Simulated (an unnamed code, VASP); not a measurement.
# GaSb in two plane-wave programs, part 2 of 2

Wanted: the spread between two codes on one cell, functional and k mesh. The cell is taken from a series of runs on this material, whose earlier steps may have relaxed, scaled, displaced or heated it; both programs get it as it stands.

VASP 6.6.1 and the unnamed code.

So far: The structure; VASP: relaxation of cell and atoms, PBEsol, spin-orbit coupling.

## 3. The unnamed code: relaxation of cell and atoms, PBEsol, spin-orbit coupling

Level of this step: the unnamed code beside VASP: Kohn-Sham DFT, plane waves, PBEsol, spin-orbit coupling (unnamed code).

The unnamed code runs on its fully relativistic PAW (standard-fr) files.

The same cell, functional, mesh and smearing now go to the unnamed code, which takes its cutoff from its data sets.

Contents of input.yaml:

```yaml
crystal:
  lattice:
    - [0.0, 3.068604316, 3.068604316]
    - [3.068604316, 0.0, 3.068604316]
    - [3.068604316, 3.068604316, 0.0]
  atoms:
    - { symbol: Ga, position: [0.0, 0.0, 0.0] }
    - { symbol: Sb, position: [0.75, 0.75, 0.75] }
kpoints:
  mp_grid: { grid: [10, 10, 10] }
hamiltonian:
  xc: pbesol
  pseudopotentials: { kind: paw_fr }
scf:
  occupations: { method: gaussian, width: 0.1 }
output:
  forces: true
  stress: true
  eigenvalues: true
magnetization:
  noncollinear: true
  spin_orbit: true
relax:
  adjacent_minimum: "off"
  f_tol: 0.005
  max_steps: 60
  cell: { stress_tol: 0.03 }
```

Command:

```bash
$ dft run input.yaml --threads 4 --pin off --max-ram 8192MiB --backend cpu --events-out ev --progress --plain --runs-dir out
```

Numbers of over 12 decimals in the logs are rounded to 6 here.

Log:

```text
Engine: dft, x86_64-unknown-linux-gnu
Pseudopotentials: kind: paw_fr
Pseudopotential: Ga, paw_fr, valence charge 13, recommended cutoff 420 eV (normal), Ga.paw#standard-fr
Pseudopotential: Sb, paw_fr, valence charge 15, recommended cutoff 420 eV (normal), Sb.paw#standard-fr
Functional definition: PBEsol
  exchange = pbesol_x
  correlation = pbesol_c
non-collinear run that drives no moment, with spin-orbit: no starting moment large enough to seed its density (crystal.atoms[].spin), no starting occupations that ask for one, no magnetisation constraint and no magnetic field, so the semilocal B_xc is pinned to zero
Crystal: 2 atoms, lattice volume = 57.790 Å³
Basis set: ecut = 420 eV, 1139 PW (Γ), exchange–correlation on 60×60×60 points (8 copies of the dense FFT grid, shifted against one another)
Bands: 36, of which v1, the nominal top of the filled ones, is band 28 counted from 1 (27 counted from 0)
Symmetry: 24 space group operations + 24 with time reversal
Magnetic group: BNS 216.75 (UNI 1577), of the structure as read, at distance tolerance 3.9e-5 Å
k-points: 47 of 1000 (time reversal used)
Projection manifold: j_resolved (fully-relativistic pseudo-atomic orbitals)
Non-local potential: Ga, projectors of the file, l = 0: 2, l = 1: 4, l = 2: 6, l = 3: 2
Non-local potential: Sb, projectors of the file, l = 0: 2, l = 1: 4, l = 2: 4, l = 3: 4
PAW form: soft (Blöchl's): semilocal exchange-correlation on the pseudo side does not see the compensation charge
PAW frozen core: Ga, regenerated for the run's functional, and the local potential with it (the file was generated under x = pbe(κ = 0.804, μ = 0.219515), c = pbe(β = 0.066725))
PAW frozen core: Sb, regenerated for the run's functional, and the local potential with it (the file was generated under x = pbe(κ = 0.804, μ = 0.219515), c = pbe(β = 0.066725))
PAW one-centre angular grid: Ga, 590 points (default); XC on 64 Gauss nodes
PAW one-centre angular grid: Sb, 590 points (default); XC on 64 Gauss nodes
Initial density: superposition of atomic densities (chi_scale 0.1, normalization cell, long waves kept (reshape's long-wave potential 0.00 eV rms))
Initial wavefunctions: pseudopotential atomic-orbital guess
Functional: x = pbesol(κ = 0.804, μ = 0.123457), c = pbesol(β = 0.046)
SCF iter   1: F=—  HF=-10154.056707 eV  |F-HF|=—  |Δ(HF+E_count)|=         —  Δρ=2.78e-2  dr2=3.66e-1  dr2_m=0.00e0 (ungated)  ethr=3.10e-3  |M|=0.00e0 ∫|m|=0.00e0 μB  |m|>n=0.0e0 m-floor=0.0e0 τ_xc=0.0e0  β_m=0.30  ⟨swp⟩=9.0  Hψ=9182  notcnv=0  defer=1
preconditioner: auto → none  [insulator: Δε(μ)=0.178 eV  Ē_g=14.665 eV  σ=0.100 eV  W_gap=0.52  n_scr=14 (ndim 8)  ℏωp=20.7 eV  f_vac=0.007  D(μ)=0.03/eV (n_scr^D=0)  ε∞_Penn≈3.0]
SCF iter   2: F=—  HF=-10153.995575 eV  |F-HF|=—  |Δ(HF+E_count)|=   6.11e-2  Δρ=1.85e-2  dr2=1.50e-1  dr2_m=0.00e0 (ungated)  ethr=1.31e-3  |M|=0.00e0 ∫|m|=0.00e0 μB  |m|>n=0.0e0 m-floor=0.0e0 τ_xc=0.0e0  β_m=0.56  ⟨swp⟩=2.0  Hψ=2288  notcnv=0  defer=142
SCF iter   3: F=—  HF=-10153.967681 eV  |F-HF|=—  |Δ(HF+E_count)|=   2.79e-2  Δρ=4.03e-3  dr2=4.67e-3  dr2_m=0.00e0 (ungated)  ethr=5.36e-4  |M|=0.00e0 ∫|m|=0.00e0 μB  |m|>n=0.0e0 m-floor=0.0e0 τ_xc=0.0e0  β_m=0.51  ⟨swp⟩=3.0  Hψ=3088  notcnv=0  defer=146
SCF iter   4: F=—  HF=-10153.965301 eV  |F-HF|=—  |Δ(HF+E_count)|=   2.38e-3  Δρ=1.04e-3  dr2=2.89e-4  dr2_m=0.00e0 (ungated)  ethr=1.67e-5  |M|=0.00e0 ∫|m|=0.00e0 μB  |m|>n=0.0e0 m-floor=0.0e0 τ_xc=0.0e0  β_m=0.55  ⟨swp⟩=2.0  Hψ=2394  notcnv=0  defer=146
SCF iter   5: F=—  HF=-10153.965277 eV  |F-HF|=—  |Δ(HF+E_count)|=   2.35e-5  Δρ=3.16e-4  dr2=2.00e-5  dr2_m=0.00e0 (ungated)  ethr=1.03e-6  |M|=0.00e0 ∫|m|=0.00e0 μB  |m|>n=0.0e0 m-floor=0.0e0 τ_xc=0.0e0  β_m=0.65  ⟨swp⟩=3.0  Hψ=2890  notcnv=0  defer=146
SCF iter   6: F=—  HF=-10153.965285 eV  |F-HF|=—  |Δ(HF+E_count)|=   7.16e-6  Δρ=3.39e-5  dr2=3.55e-7  dr2_m=0.00e0 (ungated)  ethr=7.13e-8  |M|=0.00e0 ∫|m|=0.00e0 μB  |m|>n=0.0e0 m-floor=0.0e0 τ_xc=0.0e0  β_m=0.78  ⟨swp⟩=2.0  Hψ=1779  notcnv=0  defer=146
SCF iter   7: F=-10153.965285 eV  HF=-10153.965285 eV  |F-HF|=1.12e-8  |Δ(HF+E_count)|=   2.31e-7  Δρ=6.08e-6  dr2=1.19e-8  dr2_m=0.00e0 (ungated)  ethr=3.57e-10  |M|=0.00e0 ∫|m|=0.00e0 μB  |m|>n=0.0e0 m-floor=0.0e0 τ_xc=0.0e0  ⟨swp⟩=10.4  Hψ=7732  notcnv=0
SCF 1 converged in 7 iterations: F = -10153.965285 eV  dr2 = 1.19e-8
  greatest PAW one-centre occupation: 0.996 electrons in one spin orbital (limit 2), on the Sb atom at site 1 (counted from 0), in its partial waves of l = 2
relax step   1: F+E_penalty+E_count = -10153.96528478 eV  Δ(F+E_penalty+E_count) = +0.000e0 eV  max|allowed force component| = 1.480e-16 eV/Å  Δτ_max = 0.0000 Å  P = -0.598 GPa  Ω = 57.790 Å³  (7 SCF iters, dr2 threshold 1.00e-7 eV, accepted)
[...]
relax step   2: F+E_penalty+E_count = -10153.96663472 eV  Δ(F+E_penalty+E_count) = -1.350e-3 eV  max|allowed force component| = 3.123e-17 eV/Å  Δτ_max = 0.0000 Å  P = +0.203 GPa  Ω = 56.877 Å³  energy of the carried Pulay correction = +1.867e-4 eV  (4 SCF iters, dr2 threshold 2.00e-7 eV, accepted)
[...]
relax step   3: F+E_penalty+E_count = -10153.96672756 eV  Δ(F+E_penalty+E_count) = -9.285e-5 eV  max|allowed force component| = 3.701e-17 eV/Å  Δτ_max = 0.0000 Å  P = -0.005 GPa  Ω = 57.105 Å³  energy of the carried Pulay correction = +1.398e-4 eV  (4 SCF iters, dr2 threshold 1.03e-7 eV, accepted)
[...]
relax step   4: F+E_penalty+E_count = -10153.96657305 eV  Δ(F+E_penalty+E_count) = +1.545e-4 eV  max|allowed force component| = 1.850e-17 eV/Å  Δτ_max = 0.0000 Å  P = -0.003 GPa  Ω = 57.105 Å³  stress off target by 3.48e-3 GPa  SCF on the basis re-selected at this cell (its energy is not comparable with the rows above)  (6 SCF iters)
basis re-selected at this cell: Δ(F+E_penalty+E_count) = +1.545e-4 eV, ΔP = +0.002 GPa vs the last step (what re-selecting the basis moved, of the pressure what is left beyond the Pulay correction that the steps carried, after the strain that the cell walked since its last selection, with what the two solves' SCF thresholds leave and, on support functions, any second-order correction that the steps lacked; it is no m [...]
SCF converged after 6 iterations
Magnetization: |M| = 0.0000 μB,  M = (+0.0000, +0.0000, +0.0000) μB
Absolute magnetization: 0.0000 μB (∫|m|)
  site 0: m = (+0.0000, +0.0000, +0.0000) μB, |m| = 0.0000 μB  (R = 1.09 Å)
  site 1: m = (+0.0000, +0.0000, +0.0000) μB, |m| = 0.0000 μB  (R = 1.09 Å)
Free energy (F): -10153.966573 eV
Harris-Foulkes:  -10153.966573 eV  (|F-HF|=0.00e0)
Internal energy: -10153.966399 eV  (E = F + TS)
E sigma→0 (E₀):  -10153.966486 eV
Entropy (-TS):   -0.000174 eV (-0.087 meV/atom)
Fermi energy:    7.818331 eV
--- Per-component energies (eV) ---
  E_band       = -263.493334
  E_kinetic    = 323.759978
  E_local      = -3913.613666  (includes V_loc(G=0)·N_el)
  E_nonlocal   = 790.715784
  E_hartree    = 1798.435022
  E_xc         = -205.995173
  E_vxc        = -154.621807  (∫ρ·V_xc dr)
  E_paw        = -6452.456082  (= ΣΔE_a)
  E_vpaw       = -906.603654  (= ΣTr[D̂ρ^β])
  E_aug_tail   = -0.000103  (compensation charges beyond the density's cutoff)
  E_ewald      = -2496.013359
  E_core_change = 1.201199  (= ΣΔE_core)
  E_smearing   = -0.000174  (= −TS)
  E_closure    = 0.000000  (closes the sum)
  Σ components = -10153.966573   (vs F -10153.966573, Δ=0.00e0)
--- Forces (eV/Å), atoms counted from 1 ---
  atom   1  Ga    -0.00000000    -0.00000000     0.00000000
  atom   2  Sb     0.00000000     0.00000000    -0.00000000
  max |Σ_I F_I| component: 2.78e-17 eV/Å
--- Stress (GPa, compression-positive) ---
       -0.003480      -0.000000      -0.000000
       -0.000000      -0.003480      -0.000000
        0.000000       0.000000      -0.003480
  P = ⅓ Tr σ = -0.0035 GPa (-0.035 kbar)
--- Band table (eV; the first three rows and the last of 47) ---
  k-point 0: bands = [... 24 lower, 7.5998, 7.5998, 7.8246, 7.8246, 7.8246, 7.8246, 10.2212, 10.2212, ... 4 higher]
  k-point 1: bands = [... 24 lower, 7.1832, 7.1832, 7.6416, 7.6421, 8.5684, 8.5684, 10.5136, 10.5136, ... 4 higher]
  k-point 2: bands = [... 24 lower, 6.8335, 6.8335, 7.2735, 7.2739, 8.5076, 8.5076, 10.9640, 10.9640, ... 4 higher]
  k-point 46: bands = [... 24 lower, 4.0776, 4.3944, 4.4988, 4.5146, 10.5195, 10.7908, 10.9425, 10.9605, ... 4 higher]
--- Relaxed structure (3 steps of the walk, 3 accepted, 1 SCFs on fresh bases) ---
  F+E_penalty+E_count = -10153.96657305 eV   max|allowed force component| = 1.850e-17 eV/Å   (the final SCF, on the basis selected at the relaxed cell)
  cell:  # Å, volume = 57.1051 Å³
    - [0, 3.056433, 3.056433]
    - [3.056433, 0, 3.056433]
    - [3.056433, 3.056433, 0]
  atoms:
    - { symbol: Ga, position: [0, 0, 0] }
    - { symbol: Sb, position: [0.75, 0.75, 0.75] }
```

Elapsed: 36 s, on 4 threads of Intel Xeon at 2.70GHz, shared host; peak memory 0.71 GiB.

In the SCF lines HF is the Harris–Foulkes energy and dr2 the Hartree energy of the density residual, in eV; the loop may stop once dr2 is under the threshold and the program's other checks hold. Hψ counts applications of the Hamiltonian.

## 4. Side by side

Known differences besides the potentials themselves: spin-orbit coupling enters by fully relativistic files in the unnamed code and inside the spheres in VASP; the data sets hold 28 valence electrons in the unnamed code (on its fully relativistic PAW (standard-fr) files) and 18 in VASP; the cutoff is 420 eV in the unnamed code and 500 eV in VASP; the unnamed code makes its cores anew for this functional, VASP keeps those of its PBE data sets; the unnamed code adds a Pulay correction to the stress that steers its cell, VASP none. Total energies have different zeros and are not compared.

Compared:

```tsv
quantity	unnamed code	VASP	difference
volume (Å³)	57.11	57.26	-0.27 %
edge a after relaxation, in the typed setting (Å)	4.322	4.326	-0.09 %
```

## 5. Results

- difference in volume (relaxation of cell and atoms, PBEsol, spin-orbit coupling): -0.27 %

**Reading.** The difference in volume is -0.27 % (relaxation of cell and atoms, PBEsol, spin-orbit coupling), within the 1.2 % picked in this series as the mark of a large difference, as far as the stopping tolerances let one tell. The data sets hold unlike numbers of valence electrons (28 in the unnamed code and 18 in VASP), so part of the differences may come from the potentials. How closely two codes agree says nothing of how well the functional describes the real material.

[Lines on the potential files, build, host, timing and source positions are cut from VASP's logs without a mark.]

[Logs are printed without paths, hosts, clocks, repeated set-up lines and the standing remarks that a program may print on its own settings, such as how far it seeks lower states.]

[Hosts, paths, dates, database ids (printed as entryN), source tags and the programs' standing remarks are cut or masked in the printed files.]

[VASP runs that did not converge can be left out without a line of their own.]
